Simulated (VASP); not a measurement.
Here is a VASP 6.6.1 calculation.

Contents of INCAR:

```
SYSTEM = TaRu
PREC = Accurate ; ENCUT = 500
EDIFF = 1E-6 ; ISMEAR = -1
SIGMA = 0.05 ; LREAL = .FALSE.
LASPH = .TRUE. ; NELM = 120
ALGO = Normal ; ISIF = 2
LWAVE = .FALSE. ; LCHARG = .FALSE.
GGA = PS ; NBANDS = 20
GGA_COMPAT = .FALSE.
```

KPOINTS

```
regular mesh
0
G
  10 10 10
  0 0 0
```

POSCAR

```
TaRu
1.0
    3.0205710958      0.0000000000      0.0000000000
    0.0000000000      3.0205710958      0.0000000000
    0.0000000000      0.0000000000      3.3946856797
Ta Ru
1 1
Direct
    0.5000000000      0.5000000000      0.5000000000
    0.0000000000      0.0000000000      0.0000000000
```

Potentials or basis: VASP PAW PBE potentials, release 64 (Ta_pv, Ru_pv).

The run is started by

```sh
$ cat potpaw_PBE.64/Ta_pv/POTCAR potpaw_PBE.64/Ru_pv/POTCAR > POTCAR
$ mpirun -np 1 vasp_std > vasp.out
```

Task: Predict the pressure.

Result: 0.2 GPa.

Task: Predict the band gap on the k mesh.

Result: Zero (an odd number of electrons rules out a gap without spin polarisation).

Caveat: the PAW data sets were made with another functional, which shifts forces and pressure a little; spin-orbit coupling is left out, which moves the levels of the heavy elements.

Run time: the PBEsol single point behind this (2 atoms in its input) took 57 s of wall time on one MPI rank of Intel Xeon 8481C. The host was shared with other jobs, which can slow a run.
